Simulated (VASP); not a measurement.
# KSrZrBiO6 (F-43m) in VASP: further runs, part 2 of 2

VASP 6.6.1. Earlier steps stand in the parts before.

## 3. Single point, PBE+U

Input file INCAR:

```
ALGO = Normal ; EDIFF = 1E-6
ENCUT = 520 ; GGA = PE
ISIF = 2 ; ISMEAR = 0
LASPH = True ; LCHARG = False
LDAU = True ; LDAUJ = 0 0 0 0 0
LDAUL = -1 -1 2 -1 -1 ; LDAUPRINT = 1
LDAUTYPE = 2 ; LDAUU = 0 0 8 0 0
LMAXMIX = 4 ; LREAL = False
LUSENCCL = False ; LWAVE = False
NBANDS = 52 ; NELM = 150
PREC = Accurate ; SIGMA = 0.01
```

Input file KPOINTS:

```
k-points
0
Gamma
  4 4 4
```

Input file POSCAR:

```
KSrZrBiO6
1.0
    0.0000000000      4.2138531700      4.2138531700
    4.2138531700      0.0000000000      4.2138531700
    4.2138531700      4.2138531700      0.0000000000
K Sr Zr Bi O
1 1 1 1 6
Direct
    0.7500000000      0.7500000000      0.7500000000
    0.2500000000      0.2500000000      0.2500000000
    0.5000000000      0.5000000000      0.5000000000
    0.0000000000      0.0000000000      0.0000000000
    0.7488004400      0.2511995600      0.2511995600
    0.2511995600      0.7488004400      0.7488004400
    0.7488004400      0.7488004400      0.2511995600
    0.2511995600      0.2511995600      0.7488004400
    0.2511995600      0.7488004400      0.2511995600
    0.7488004400      0.2511995600      0.7488004400
```

Potentials or basis: VASP PAW PBE potentials, release 64 (K_sv, Sr_sv, Zr_sv, Bi_d, O).

Command:

```sh
cat potpaw_PBE.64/K_sv/POTCAR potpaw_PBE.64/Sr_sv/POTCAR potpaw_PBE.64/Zr_sv/POTCAR potpaw_PBE.64/Bi_d/POTCAR potpaw_PBE.64/O/POTCAR > POTCAR
mpirun -np 1 vasp_std > vasp.out
```

OUTCAR:

```text
EDIFF = 1E-6
   ENCUT = 520
   GGA = PE
   ISIF = 2
   ISMEAR = 0
   LASPH = True
   LREAL = False
   NELM = 150
   PREC = Accurate

 ion  position               nearest neighbor table
   1  0.750  0.750  0.750-   3 3.65   3 3.65   3 3.65   3 3.65   4 3.65   4 3.65   4 3.65   4 3.65
                             2 4.21   2 4.21   2 4.21   2 4.21   2 4.21   2 4.21
   2  0.250  0.250  0.250-   5 2.98   8 2.98   9 2.98   6 2.98   8 2.98  10 2.98   6 2.98   7 2.98
                             9 2.98   5 2.98   7 2.98  10 2.98   3 3.65   4 3.65   4 3.65   3 3.65
   3  0.500  0.500  0.500-   5 2.10   6 2.10   7 2.10   8 2.10   9 2.10  10 2.10   2 3.65   2 3.65
                             1 3.65   2 3.65   2 3.65   1 3.65   1 3.65   1 3.65
   4  0.000  0.000  0.000-   5 2.12   6 2.12   7 2.12   8 2.12   9 2.12  10 2.12   1 3.65   1 3.65
                             1 3.65   2 3.65   1 3.65   2 3.65   2 3.65   2 3.65
   5  0.749  0.251  0.251-   3 2.10   4 2.12   2 2.98   2 2.98
   6  0.251  0.749  0.749-   3 2.10   4 2.12   2 2.98   2 2.98
   7  0.749  0.749  0.251-   3 2.10   4 2.12   2 2.98   2 2.98
   8  0.251  0.251  0.749-   3 2.10   4 2.12   2 2.98   2 2.98
   9  0.251  0.749  0.251-   3 2.10   4 2.12   2 2.98   2 2.98
  10  0.749  0.251  0.749-   3 2.10   4 2.12   2 2.98   2 2.98

  LATTYP: Found a face centered cubic cell.
 ALAT       =     8.4277063400

  Lattice vectors:

 A1 = (   0.0000000000,   4.2138531700,   4.2138531700)
 A2 = (   4.2138531700,   0.0000000000,   4.2138531700)
 A3 = (   4.2138531700,   4.2138531700,   0.0000000000)

Analysis of symmetry for initial positions (statically):
=====================================================================
 Subroutine PRICEL returns:
 Original cell was already a primitive cell.

 Routine SETGRP: Setting up the symmetry group for a
 face centered cubic supercell.

 Subroutine GETGRP returns: Found 24 space group operations
 (whereof 24 operations were pure point group operations)
 out of a pool of 48 trial point group operations.

The static configuration has the point symmetry T_d .

Analysis of symmetry for dynamics (positions and initial velocities):
=====================================================================
 Subroutine PRICEL returns:
 Original cell was already a primitive cell.

 Routine SETGRP: Setting up the symmetry group for a
 face centered cubic supercell.

 Subroutine GETGRP returns: Found 24 space group operations
 (whereof 24 operations were pure point group operations)
 out of a pool of 48 trial point group operations.

The dynamic configuration has the point symmetry T_d .

 Subroutine INISYM returns: Found 24 space group operations
 (whereof 24 operations are pure point group operations),
 and found     1 'primitive' translations

[... 119 lines left out ...]
   angular momentum for each species LDAUL =    -1   -1    2   -1   -1
   U (eV)           for each species LDAUU =   0.0  0.0  8.0  0.0  0.0
   J (eV)           for each species LDAUJ =   0.0  0.0  0.0  0.0  0.0
   GGA     = PE    functional components
   LHFCALC =     F    Hartree Fock is set to
   AEXX    =    0.0000 exact exchange contribution
   IVDW    =     0    specifies the selected vdW correction
   LEPSILON=     F    determine dielectric tensor
   LRPA    =     F    only Hartree local field effects (RPA)
 non-spin polarized calculation
 Gauss-broadening in eV      SIGMA  =   0.01
  energy-cutoff  :      520.00
  volume of cell :      149.65
 maximum number of plane-waves:      4056
 NGX is ok and might be reduce to    48
   NGX = 23   NGY = 23   NGZ = 23

atom =   3  type =  3  l = 2

 onsite density matrix

spin component  1

  0.0687  0.0000  0.0000  0.0000 -0.0000
  0.0000  0.0687  0.0000 -0.0000 -0.0000
  0.0000  0.0000  0.1671 -0.0000  0.0000
  0.0000 -0.0000 -0.0000  0.0687  0.0000
 -0.0000 -0.0000  0.0000  0.0000  0.1671

spin component  2

  0.0687  0.0000  0.0000  0.0000 -0.0000
  0.0000  0.0687  0.0000 -0.0000 -0.0000
  0.0000  0.0000  0.1671 -0.0000  0.0000
  0.0000 -0.0000 -0.0000  0.0687  0.0000
 -0.0000 -0.0000  0.0000  0.0000  0.1671

 occupancies and eigenvectors

  o =  0.0687  v =  1.0000  0.0000  0.0000  0.0000  0.0000  0.0000  0.0000  0.0000  0.0000  0.0000      0.0000  0.0000  0.0000  0.0000  0.0000  0.0000  0.0000  0.0000  0.0000  0.0000
  o =  0.0687  v =  0.0000  0.0000  0.0000  0.0000  0.0000  1.0000  0.0000  0.0000  0.0000  0.0000      0.0000  0.0000  0.0000  0.0000  0.0000  0.0000  0.0000  0.0000  0.0000  0.0000
  o =  0.0687  v =  0.0000  0.9925  0.0000 -0.1221 -0.0000  0.0000  0.0000  0.0000  0.0000  0.0000      0.0000  0.0000  0.0000  0.0000  0.0000  0.0000  0.0000  0.0000  0.0000  0.0000
  o =  0.0687  v =  0.0000  0.0000  0.0000  0.0000  0.0000  0.0000  0.9746 -0.0000 -0.2241 -0.0000      0.0000  0.0000  0.0000  0.0000  0.0000  0.0000  0.0000  0.0000  0.0000  0.0000
  o =  0.0687  v =  0.0000  0.0000  0.0000  0.0000  0.0000  0.0000 -0.2241  0.0000 -0.9746 -0.0000      0.0000  0.0000  0.0000  0.0000  0.0000  0.0000  0.0000  0.0000  0.0000  0.0000
  o =  0.0687  v =  0.0000 -0.1221 -0.0000 -0.9925 -0.0000  0.0000  0.0000  0.0000  0.0000  0.0000      0.0000  0.0000  0.0000  0.0000  0.0000  0.0000  0.0000  0.0000  0.0000  0.0000
  o =  0.1671  v = -0.0000 -0.0000  1.0000 -0.0000 -0.0045 -0.0000 -0.0000 -0.0000 -0.0000 -0.0000      0.0000  0.0000 -0.0000  0.0000  0.0000  0.0000  0.0000  0.0000  0.0000  0.0000
  o =  0.1671  v = -0.0000 -0.0000 -0.0000 -0.0000 -0.0000 -0.0000  0.0000  1.0000 -0.0000  0.0007      0.0000  0.0000  0.0000  0.0000  0.0000  0.0000  0.0000 -0.0000  0.0000 -0.0000
  o =  0.1671  v =  0.0000  0.0000  0.0000  0.0000  0.0000  0.0000 -0.0000  0.0007  0.0000 -1.0000      0.0000  0.0000  0.0000  0.0000  0.0000  0.0000  0.0000  0.0000  0.0000  0.0000
  o =  0.1671  v =  0.0000 -0.0000 -0.0045 -0.0000 -1.0000  0.0000  0.0000  0.0000  0.0000  0.0000      0.0000  0.0000  0.0000  0.0000  0.0000  0.0000  0.0000  0.0000  0.0000  0.0000

 number of electron      82.0000020 magnetization

 Free energy of the ion-electron system (eV)
  ---------------------------------------------------
  ext. energy  EPLUGINS =         0.00000000
  ---------------------------------------------------
  free energy    TOTEN  =       -62.56822237 eV

  energy without entropy =      -62.56822237  energy(sigma->0) =      -62.56822237

 E-fermi :   3.3837     XC(G=0): -10.2739

 val. band max:        3.2793544994   @ k =   0.0000   0.0000   0.0000
 cond. band min:       4.6514170808   @ k =   0.5000   0.5000   0.0000
 fundamental gap:      1.3720625815
 Fermi energy:         3.3837190909

 k-point     1 :       0.0000    0.0000    0.0000
  band No.  band energies     occupation
      1     -45.8610      2.00000
      2     -30.3780      2.00000
      3     -24.2333      2.00000
      4     -23.9514      2.00000
      5     -23.9514      2.00000
      6     -23.9514      2.00000
[... 429 lines left out ...]
     51      11.0196      0.00000
     52      11.0479      0.00000

------------------------ aborting loop because EDIFF is reached ----------------------------------------

  FORCE on cell =-STRESS in cart. coord.  units (eV):
  Direction    XX          YY          ZZ          XY          YZ          ZX
  --------------------------------------------------------------------------------------
  -------------------------------------------------------------------------------------
  Total        1.8158789      1.8158789      1.8158789      0.0000000      0.0000000      0.0000000
  in kB       19.4414779     19.4414779     19.4414779      0.0000000      0.0000000      0.0000000
  external PRESSURE =      19.4414779 kB  Pullay stress =       0.0000000 kB

 VOLUME and BASIS-vectors are now :
 -----------------------------------------------------------------------------
  energy-cutoff  :      520.00
  volume of cell :      149.65
      direct lattice vectors                 reciprocal lattice vectors
     0.000000000  4.213853170  4.213853170    -0.118656246  0.118656246  0.118656246
     4.213853170  0.000000000  4.213853170     0.118656246 -0.118656246  0.118656246
     4.213853170  4.213853170  0.000000000     0.118656246  0.118656246 -0.118656246

 POSITION                                       TOTAL-FORCE (eV/Angst)
 -----------------------------------------------------------------------------------
      6.32078      6.32078      6.32078         0.000000      0.000000      0.000000
      2.10693      2.10693      2.10693         0.000000      0.000000      0.000000
      4.21385      4.21385      4.21385        -0.000000      0.000000      0.000000
      0.00000      0.00000      0.00000        -0.000000      0.000000      0.000000
      2.11704      4.21385      4.21385        -0.788076      0.000000      0.000000
      6.31067      4.21385      4.21385         0.788076      0.000000      0.000000
      4.21385      4.21385      6.31067         0.000000      0.000000      0.788076
      4.21385      4.21385      2.11704         0.000000      0.000000     -0.788076
      4.21385      2.11704      4.21385         0.000000     -0.788076      0.000000
      4.21385      6.31067      4.21385         0.000000      0.788076      0.000000
 -----------------------------------------------------------------------------------
    total drift:                               -0.000000     -0.000000     -0.000000

  FREE ENERGIE OF THE ION-ELECTRON SYSTEM (eV)
  ---------------------------------------------------
  free  energy   TOTEN  =       -62.5682223677 eV

  energy  without entropy=      -62.5682223677  energy(sigma->0) =      -62.56822237
```

Run time: 51 s. Hardware: 1 × NVIDIA H100 80GB with 1 thread of AMD EPYC 7R13 (Zen 3), shared host; peak memory 1.4 GiB.

What came out:

* Free energy: -62.5682 eV
* Pressure: 1.9 GPa
* Largest force: 0.788 eV/Å
* Band gap on the k mesh: 1.37 eV (least direct gap 1.41 eV)

Forces in eV/Å, atoms in the order of the input:
```
K    0.000  0.000  0.000
Sr   0.000  0.000  0.000
Zr   0.000  0.000  0.000
Bi   0.000  0.000  0.000
O   -0.788  0.000  0.000
O    0.788  0.000  0.000
O    0.000  0.000  0.788
O    0.000  0.000 -0.788
O    0.000 -0.788  0.000
O    0.000  0.788  0.000
```

Eigenvalues of the final occupation matrices:
```
    site  spin  trace               eigenvalues
site 3 d     1   0.54  0.07 0.07 0.07 0.17 0.17
site 3 d     2   0.54  0.07 0.07 0.07 0.17 0.17
```

Caveat: spin-orbit coupling is left out, which moves the levels of the heavy elements. A k mesh can miss the band edges.

## 4. Single point, PBE-based screened hybrid with 50 % exact exchange

POSCAR is that of step 3.

Input file INCAR.step1:

```
SYSTEM = KSrZrBiO6
PREC = Accurate ; ENCUT = 520
EDIFF = 1E-5 ; ISMEAR = 0
SIGMA = 0.01 ; LREAL = .FALSE.
LASPH = .TRUE. ; NELM = 80
ALGO = Normal ; ISIF = 2
LWAVE = .TRUE. ; LCHARG = .FALSE.
NBANDS = 52 ; GGA = PE
LUSENCCL = .FALSE.
```

Input file INCAR.step2:

```
SYSTEM = KSrZrBiO6
PREC = Accurate ; ENCUT = 520
EDIFF = 1E-6 ; ISMEAR = 0
SIGMA = 0.01 ; LREAL = .FALSE.
LASPH = .TRUE. ; NELM = 80
ALGO = Normal ; ISIF = 2
LWAVE = .FALSE. ; LCHARG = .FALSE.
GGA = PE ; LHFCALC = .TRUE.
AEXX = 0.5 ; HFSCREEN = 0.2078
PRECFOCK = Fast ; NBANDS = 52
ISTART = 1 ; LUSENCCL = .FALSE.
```

Input file KPOINTS:

```
Automatic mesh
0
G
  4 4 4
  0 0 0
```

Command:

```sh
cat potpaw_PBE.64/K_sv/POTCAR potpaw_PBE.64/Sr_sv/POTCAR potpaw_PBE.64/Zr_sv/POTCAR potpaw_PBE.64/Bi_d/POTCAR potpaw_PBE.64/O/POTCAR > POTCAR
cp INCAR.step1 INCAR
mpirun -np 1 vasp_std > vasp.out
cp INCAR.step2 INCAR
mpirun -np 1 vasp_std > vasp.out
```

Wall time 27 min (1 × NVIDIA H100 80GB with 1 thread of AMD EPYC 7R13 (Zen 3), shared host); peak memory 1.4 GiB.

It converged, with:

| Item | Value |
| --- | --- |
| Free energy | -97.1387 eV |
| Pressure | -12.2 GPa |
| Largest force | 0.728 eV/Å |
| Band gap on the k mesh | 4.12 eV (least direct gap 4.16 eV) |

Forces in eV/Å, atoms in the order of the input:
```
K    0.000  0.000  0.000
Sr   0.000  0.000  0.000
Zr   0.000  0.000  0.000
Bi   0.000  0.000  0.000
O   -0.728  0.000  0.000
O    0.728  0.000  0.000
O    0.000  0.000  0.728
O    0.000  0.000 -0.728
O    0.000 -0.728  0.000
O    0.000  0.728  0.000
```

Levels at points of the mesh, in eV from the valence-band top:
| k point | band 37 | band 38 | band 39 | band 40 | band 41 | band 42 | band 43 | band 44 | band 45 | band 46 |
| --- | --- | --- | --- | --- | --- | --- | --- | --- | --- | --- |
| (0.00, 0.00, 0.00) | -0.75 | -0.75 | 0.00 | 0.00 | 0.00 | 4.68 | 8.12 | 8.12 | 8.12 | 8.95 |
| (0.50, 0.00, 0.00) | -0.82 | -0.63 | -0.50 | -0.27 | -0.27 | 6.14 | 8.11 | 8.37 | 8.37 | 9.88 |
| (0.50, 0.50, 0.00) | -1.35 | -1.35 | -0.94 | -0.94 | -0.04 | 4.12 | 8.50 | 9.11 | 9.11 | 10.26 |

Caveat: the cell stands under tension; the PAW data sets were made with another functional, which shifts forces and pressure a little; spin-orbit coupling is left out, which moves the levels of the heavy elements. A k mesh can miss the band edges.

## 5. The runs side by side

```tsv
level	U	grid for exact exchange (PRECFOCK)	share of exact exchange	screening parameter	gap on the mesh (eV)	pressure (GPa)	largest force (eV/Å)
PBE	-	-	-	-	1.11	-1.8	0.07
PBE+U	Zr d U = 8.0 eV	-	-	-	1.37	1.9	0.79
PBE-based screened hybrid with 50 % exact exchange	-	Fast	0.5	0.2078 1/Å	4.12	-12.2	0.73
```

Alike in all rows: task single point; potentials or basis VASP PAW PBE potentials, release 64 (K_sv, Sr_sv, Zr_sv, Bi_d, O); no spin polarisation; cell as given; k mesh 4 × 4 × 4; cutoff (eV) 520; smearing gaussian 0.01 eV.

On the cell as given the gap runs from 1.11 eV (PBE) to 4.12 eV (PBE-based screened hybrid with 50 % exact exchange). The pressure there spans -12.2 GPa (PBE-based screened hybrid with 50 % exact exchange) to 1.9 GPa (PBE+U); a positive pressure means that this level wants a larger cell, a negative one a smaller.

Caveats: spin-orbit coupling is left out, which moves the levels of the heavy elements; the cell stands under tension (at least some runs); the PAW data sets were made with another functional, which shifts forces and pressure a little (at least some runs).

Absolute energies hang on the potentials; compare differences alone.
